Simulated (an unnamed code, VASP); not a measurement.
# SnS2 (Berndtite-2T): VASP beside the unnamed code, part 2 of 2

One calculation is typed for both programs; each brings its own data sets. How far apart do they land? The cell is taken from a series of runs on this material, whose earlier steps may have relaxed, scaled, displaced or heated it; both programs get it as it stands.

VASP 6.6.1 and the unnamed code.

So far: Set-up; the unnamed code: zone-centre phonons, PBE with D3(BJ).

### 3. VASP: zone-centre phonons, PBE with D3(BJ)

Level of this step: PBE with D3(BJ); plane waves and PAW (S, Sn_d) (VASP).

The same cell, functional and mesh now go to VASP, with its own data sets.

Lines of VASP's logs that name or quote its potential files are left out.

The input, INCAR:

```
SYSTEM = SnS2
PREC = Accurate
ENCUT = 500
EDIFF = 1E-08
NELM = 120
ISMEAR = 0
SIGMA = 0.01
LREAL = .FALSE.
ALGO = Normal
GGA = PE
IVDW = 12
NBANDS = 19
LORBIT = 11
LWAVE = .FALSE.
LCHARG = .FALSE.
ISIF = 2
IBRION = 6
NFREE = 2
POTIM = 0.015
NSW = 1
LASPH = .TRUE.
GGA_COMPAT = .FALSE.
EFERMI = MIDGAP
KPAR = 2
```

The input, POSCAR:

```
SnS2
1.0
    3.6856510813      0.0000000000      0.0000000000
   -1.8428255406      3.1918674659      0.0000000000
    0.0000000000      0.0000000000      6.1013631702
S Sn
2 1
Direct
    0.3333333333      0.6666666667      0.2424329270
    0.6666666667      0.3333333333      0.7575670730
    0.0000000000      0.0000000000      0.0000000000
```

The input, KPOINTS:

```
Automatic mesh
0
Gamma
12 12 8
0 0 0
```

PAW data sets: S and Sn_d (PBE family, release 64).

Run with:

```console
$ mpirun -np 2 vasp_std
```

Numbers of over 12 decimals in the logs are rounded to 6 here.

What it wrote:

```text
[banner, memory and clock lines left out]
running    2 mpi-ranks, on    1 nodes
 distrk:  each k-point on    1 cores,    2 groups
 distr:  one band on    1 cores,    1 groups

 POSCAR found type information on POSCAR S Sn
 POSCAR found :  2 types and       3 ions
 LDA part: xc-table for (Slater+PW92), standard interpolation
 POSCAR, INCAR and KPOINTS ok, starting setup
 FFT: planning ... GRIDC
 FFT: planning ... GRID_SOFT
 FFT: planning ... GRID
 WAVECAR not read
 entering main loop
       N       E                     dE             d eps       ncg     rms          rms(c)
DAV:   1     0.206236090969E+03    0.20624E+03   -0.12270E+04  5060   0.156E+03
DAV:   2     0.106169131876E+02   -0.19562E+03   -0.18934E+03  5373   0.394E+02
DAV:   3    -0.128198150840E+02   -0.23437E+02   -0.22893E+02  6083   0.120E+02
DAV:   4    -0.136826781131E+02   -0.86286E+00   -0.86082E+00  6244   0.243E+01
DAV:   5    -0.137059986521E+02   -0.23321E-01   -0.23318E-01  7286   0.401E+00    0.834E+00
DAV:   6    -0.132207098104E+02    0.48529E+00   -0.10558E+00  7621   0.111E+01    0.607E+00
DAV:   7    -0.131985404239E+02    0.22169E-01   -0.28569E-01  5975   0.338E+00    0.206E+00
DAV:   8    -0.131981668743E+02    0.37355E-03   -0.26906E-02  6685   0.161E+00    0.623E-01
DAV:   9    -0.131985914219E+02   -0.42455E-03   -0.28782E-03  5919   0.418E-01    0.158E-01
DAV:  10    -0.131985893725E+02    0.20495E-05   -0.36084E-04  6476   0.132E-01    0.751E-02
DAV:  11    -0.131986452235E+02   -0.55851E-04   -0.85053E-05  5456   0.572E-02    0.262E-02
DAV:  12    -0.131986443394E+02    0.88410E-06   -0.36292E-06  6650   0.134E-02    0.157E-02
DAV:  13    -0.131986464880E+02   -0.21486E-05   -0.42747E-06  5461   0.144E-02    0.659E-03
DAV:  14    -0.131986464853E+02    0.26580E-08   -0.14055E-07  6402   0.252E-03    0.164E-03
DAV:  15    -0.131986464713E+02    0.14056E-07   -0.25365E-08  4899   0.123E-03    0.747E-04
DAV:  16    -0.131986464738E+02   -0.24970E-08   -0.90641E-09  4562   0.619E-04
   1 F= -.14122611E+02 E0= -.14122611E+02  d E =0.000000E+00
[... from here on, the cycles between the ionic steps are left out ...]
   2 F= -.14122191E+02 E0= -.14122191E+02  d E =0.000000E+00
   3 F= -.14122191E+02 E0= -.14122191E+02  d E =0.000000E+00
   4 F= -.14121428E+02 E0= -.14121428E+02  d E =0.000000E+00
   5 F= -.14121639E+02 E0= -.14121639E+02  d E =0.000000E+00
   6 F= -.14121945E+02 E0= -.14121945E+02  d E =0.000000E+00
   7 F= -.14121945E+02 E0= -.14121945E+02  d E =0.000000E+00
   8 F= -.14120699E+02 E0= -.14120699E+02  d E =0.000000E+00
 Finite differences progress:
  Degree of freedom:   4/  4
  Displacement:        1/  2
  Total:               7/  8
 bond charge predicted
       N       E                     dE             d eps       ncg     rms          rms(c)
DAV:   1    -0.131848033117E+02    0.11928E-01   -0.43391E+00  6519   0.119E+01    0.582E-01
DAV:   2    -0.131967829773E+02   -0.11980E-01   -0.14173E-01  7308   0.269E+00    0.236E-01
DAV:   3    -0.131968614574E+02   -0.78480E-04   -0.32246E-03  6064   0.469E-01    0.105E-01
DAV:   4    -0.131967722051E+02    0.89252E-04   -0.21314E-04  7410   0.107E-01    0.636E-02
DAV:   5    -0.131967279361E+02    0.44269E-04   -0.12769E-04  5782   0.831E-02    0.378E-02
DAV:   6    -0.131967303191E+02   -0.23830E-05   -0.26668E-05  6704   0.371E-02    0.315E-02
DAV:   7    -0.131967310528E+02   -0.73369E-06   -0.72542E-06  5459   0.156E-02    0.281E-03
DAV:   8    -0.131967312638E+02   -0.21095E-06   -0.66324E-07  6037   0.657E-03    0.721E-03
DAV:   9    -0.131967312653E+02   -0.15471E-08   -0.44375E-08  5956   0.147E-03
   9 F= -.14120699E+02 E0= -.14120699E+02  d E =0.000000E+00
 Finite differences progress:
  Degree of freedom:   4/  4
  Displacement:        2/  2
  Total:               8/  8
```

Parts of OUTCAR (step 3):

```text
ion  position               nearest neighbor table
   1  0.333  0.667  0.242-   3 2.59   3 2.59   3 2.59
   2  0.667  0.333  0.758-   3 2.59   3 2.59   3 2.59
   3  0.000  0.000  0.000-   1 2.59   2 2.59   1 2.59   2 2.59   2 2.59   1 2.59

  LATTYP: Found a hexagonal cell.
 ALAT       =     3.6856510813
 C/A-ratio  =     1.6554370003

 Subroutine GETGRP returns: Found 12 space group operations
 (whereof 12 operations were pure point group operations)

The static configuration has the point symmetry D_3d.

 Found    131 irreducible k-points:

   k-points           NKPTS =    131   k-points in BZ     NKDIM =    131   number of bands    NBANDS=     19

   dimension x,y,z NGX =    28 NGY =   28 NGZ =   48
   dimension x,y,z NGXF=    56 NGYF=   56 NGZF=   96

   ENCUT  =  500.0 eV  36.75 Ry    6.06 a.u.   6.72  6.72 11.12*2*pi/ulx,y,z

   NELECT =      26.0000    total number of electrons

 k-points in reciprocal lattice and weights: Automatic mesh
   0.00000000  0.00000000  0.00000000       0.001
   0.08333333  0.00000000  0.00000000       0.005
   0.16666667  0.00000000  0.00000000       0.005
   0.25000000  0.00000000  0.00000000       0.005
   0.33333333  0.00000000  0.00000000       0.005
   0.41666667  0.00000000  0.00000000       0.005
   0.50000000  0.00000000  0.00000000       0.003
   0.08333333  0.08333333  0.00000000       0.005
   0.16666667  0.08333333  0.00000000       0.010
[...]
0.33333333  0.25000000  0.50000000       0.010
   0.33333333  0.33333333  0.50000000       0.002

 Edisp (eV)   -0.92397

 average (electrostatic) potential at core
       1 -86.3202       2 -86.4049       3-102.4291

 E-fermi :   4.7092

 k-point     1 :       0.0000    0.0000    0.0000
  band No.  band energies     occupation
    ...
      9       3.4302      2.00000
     10       3.4302      2.00000
     11       3.7549      2.00000
     12       3.7549      2.00000
     13       3.9346      2.00000
     14       5.8831      0.00000
     15       7.7049      0.00000
     16       9.4170      0.00000
     17       9.4170      0.00000
     18      12.8044      0.00000
    ...

 k-point     2 :       0.0833    0.0000    0.0000
  band No.  band energies     occupation
    ...
      9       2.7692      2.00000
     10       3.1700      2.00000
     11       3.4675      2.00000
     12       3.8712      2.00000
     13       3.9429      2.00000
     14       6.3170      0.00000
     15       8.0969      0.00000
     16       9.2198      0.00000
     17       9.5664      0.00000
     18      12.8852      0.00000
    ...

 k-point     3 :       0.1667    0.0000    0.0000
  band No.  band energies     occupation
    ...
      9       1.6887      2.00000
     10       2.7335      2.00000
     11       2.7537      2.00000
     12       3.9176      2.00000
     13       3.9371      2.00000
     14       6.7869      0.00000
     15       8.4856      0.00000
     16       9.4895      0.00000
     17       9.9068      0.00000
     18      11.9841      0.00000
    ...

 Edisp (eV)   -0.92397

  Total      -0.53946    -0.53946    -0.52709    -0.00000     0.00000     0.00000
  in kB     -12.04156   -12.04156   -11.76548    -0.00000     0.00000     0.00000
  external pressure =      -11.95 kB  Pullay stress =        0.00 kB

  energy-cutoff  :      500.00
  volume of cell :       71.78
      direct lattice vectors                 reciprocal lattice vectors
     3.685651081  0.000000000  0.000000000     0.271322482  0.156648108  0.000000000
    -1.842825541  3.191867466  0.000000000     0.000000000  0.313296216  0.000000000
     0.000000000  0.000000000  6.101363170     0.000000000  0.000000000  0.163897800

 POSITION                                       TOTAL-FORCE (eV/Angst)
 -----------------------------------------------------------------------------------
     -0.00000      2.12791      1.47917        -0.000000     -0.000000     -0.133251
      1.84283      1.06396      4.62219         0.000000     -0.000000     -0.121510
      0.00000      0.00000     -0.01500         0.000000      0.000000      0.254761
 -----------------------------------------------------------------------------------
    total drift:                               -0.000000     -0.000000     -0.000090

  FREE ENERGIE OF THE ION-ELECTRON SYSTEM (eV)
  ---------------------------------------------------
  free  energy   TOTEN  =       -14.1206986736 eV

  energy  without entropy=      -14.1206986736  energy(sigma->0) =      -14.12069867

 Eigenvectors and eigenvalues of the dynamical matrix
 ----------------------------------------------------

   1 f  =    9.985297 THz    62.739471 2PiTHz  333.073655 cm-1    41.295851 meV
             X         Y         Z           dx          dy          dz
     -0.000000  2.127912  1.479171     0.000000   -0.000000    0.569773
      1.842826  1.063956  4.622192     0.000000   -0.000000    0.569773
      0.000000  0.000000  0.000000     0.000000    0.000000   -0.592213

   2 f  =    9.017137 THz    56.656340 2PiTHz  300.779300 cm-1    37.291864 meV
             X         Y         Z           dx          dy          dz
     -0.000000  2.127912  1.479171     0.000000    0.000000    0.707107
      1.842826  1.063956  4.622192     0.000000    0.000000   -0.707107
      0.000000  0.000000  0.000000    -0.000000    0.000000    0.000000

   3 f  =    5.870619 THz    36.886188 2PiTHz  195.822777 cm-1    24.278919 meV
             X         Y         Z           dx          dy          dz
     -0.000000  2.127912  1.479171     0.366990    0.435625   -0.000000
      1.842826  1.063956  4.622192     0.366990    0.435625    0.000000
      0.000000  0.000000  0.000000    -0.381763   -0.453161    0.000000

   4 f  =    5.870619 THz    36.886188 2PiTHz  195.822777 cm-1    24.278919 meV
             X         Y         Z           dx          dy          dz
     -0.000000  2.127912  1.479171     0.435625   -0.366990    0.000000
      1.842826  1.063956  4.622192     0.435625   -0.366990    0.000000
      0.000000  0.000000  0.000000    -0.453161    0.381763    0.000000

   5 f  =    5.866124 THz    36.857942 2PiTHz  195.672825 cm-1    24.260327 meV
             X         Y         Z           dx          dy          dz
     -0.000000  2.127912  1.479171     0.455581    0.540783   -0.000000
      1.842826  1.063956  4.622192    -0.455581   -0.540783    0.000000
      0.000000  0.000000  0.000000     0.000000   -0.000000    0.000000

   6 f  =    5.866124 THz    36.857942 2PiTHz  195.672825 cm-1    24.260327 meV
             X         Y         Z           dx          dy          dz
     -0.000000  2.127912  1.479171     0.540783   -0.455581    0.000000
      1.842826  1.063956  4.622192    -0.540783    0.455581   -0.000000
      0.000000  0.000000  0.000000     0.000000   -0.000000    0.000000

   7 f/i=    0.000362 THz     0.002272 2PiTHz    0.012060 cm-1     0.001495 meV
             X         Y         Z           dx          dy          dz
     -0.000000  2.127912  1.479171    -0.000000    0.000000   -0.418758
      1.842826  1.063956  4.622192    -0.000000    0.000000   -0.418758
      0.000000  0.000000  0.000000    -0.000000    0.000000   -0.805781

   8 f/i=    0.002135 THz     0.013418 2PiTHz    0.071232 cm-1     0.008832 meV
             X         Y         Z           dx          dy          dz
     -0.000000  2.127912  1.479171     0.041507    0.416925    0.000000
      1.842826  1.063956  4.622192     0.041507    0.416925    0.000000
      0.000000  0.000000  0.000000     0.079801    0.801582    0.000000

   9 f/i=    0.002135 THz     0.013418 2PiTHz    0.071232 cm-1     0.008832 meV
             X         Y         Z           dx          dy          dz
     -0.000000  2.127912  1.479171     0.416925   -0.041507   -0.000000
      1.842826  1.063956  4.622192     0.416925   -0.041507    0.000000
      0.000000  0.000000  0.000000     0.801582   -0.079801    0.000000

 ELASTIC MODULI CONTR FROM IONIC RELAXATION (kBar)
 Direction    XX          YY          ZZ          XY          YZ          ZX
 --------------------------------------------------------------------------------
 XX        -171.7793   -169.6912   -398.6921     -0.0000     19.1422      0.0000
 YY        -169.6912   -171.7793   -398.6921     -0.0000    -19.1422     -0.0000
 ZZ        -398.6921   -398.6921   -931.0052     -0.0000     -0.0000     -0.0000
 XY          -0.0000     -0.0000     -0.0000     -1.0441     -0.0000     19.1422
 YZ          19.1422    -19.1422     -0.0000     -0.0000   -350.9563     -0.0000
 ZX           0.0000     -0.0000     -0.0000     19.1422     -0.0000   -350.9562
 --------------------------------------------------------------------------------

 total charge
# of ion       s       p       d       tot
------------------------------------------
    1        1.365   2.329   0.000   3.695
    2        1.365   2.329   0.000   3.695
    3        1.021   1.018  10.133  12.172
--------------------------------------------------
tot          3.752   5.676  10.133  19.562

[... 3 further parts left out ...]
```

CONTCAR:

```
SnS2
   1.00000000000000
     3.6856510813000001    0.0000000000000000    0.0000000000000000
    -1.8428255406000000    3.1918674659000001    0.0000000000000000
     0.0000000000000000    0.0000000000000000    6.1013631702000000
  S               Sn
     2     1
Direct
     0.3333333332999970    0.6666666667000030    0.2424329270000030
     0.6666666667000030    0.3333333332999970    0.7575670729999970
     0.0000000000000000    0.0000000000000000   -0.0024584669985328
```

The last energy, forces, stress and levels in OUTCAR belong to the last displaced cell, not to the cell of POSCAR.

Levels, forces or a CONTCAR printed for this step are those of its last displaced cell, not of the structure at rest.

### 4. Side by side

Known differences besides the potentials themselves: fixed occupations in the unnamed code, narrow Gaussian smearing in VASP; the cutoff is 420 eV in the unnamed code and 500 eV in VASP; the unnamed code takes the dispersion share of the force constants at frozen C6 weights, VASP differentiates the full forces; VASP uses finite displacements, the unnamed code perturbation theory. Total energies have different zeros and are not compared.

Both answers:

| quantity | unnamed code | VASP | difference |
| --- | --- | --- | --- |
| optical mode 1 to 2 (cm⁻¹) | 196.8 | 195.7 | +0.59 % |
| optical mode 3 to 4 (cm⁻¹) | 197.2 | 195.8 | +0.71 % |
| optical mode 5 (cm⁻¹) | 300.6 | 300.8 | -0.07 % |
| optical mode 6 (cm⁻¹) | 332.6 | 333.1 | -0.15 % |

Modes are paired by rising frequency, not by their patterns, so a pair may set unlike modes beside each other; they are those without the splitting of longitudinal modes.

### 5. Results

```json
{
  "r.m.s. difference of the optical zone-centre modes, each program's sorted by frequency (zone-centre phonons, PBE with D3(BJ))": "1.1 cm⁻¹",
  "difference in optical mode 3 to 4 (zone-centre phonons, PBE with D3(BJ))": "+0.7 %"
}
```

**Reading.** The r.m.s. difference of the optical zone-centre modes, each program's sorted by frequency is 1.1 cm⁻¹ (zone-centre phonons, PBE with D3(BJ)). Among the rows given in per cent, the largest difference of the zone-centre phonons, PBE with D3(BJ) pair is in optical mode 3 to 4, +0.7 %. How closely two codes agree says nothing of how well the functional describes the real material.

[Lines on the potential files, build, host, timing and source positions are cut from VASP's logs without a mark.]

[Logs are printed without paths, hosts, clocks, repeated set-up lines and the standing remarks that a program may print on its own settings, such as how far it seeks lower states.]

[Hosts, paths, dates, database ids (printed as entryN), source tags and the programs' standing remarks are cut or masked in the printed files.]

[VASP runs that did not converge can be left out without a line of their own.]
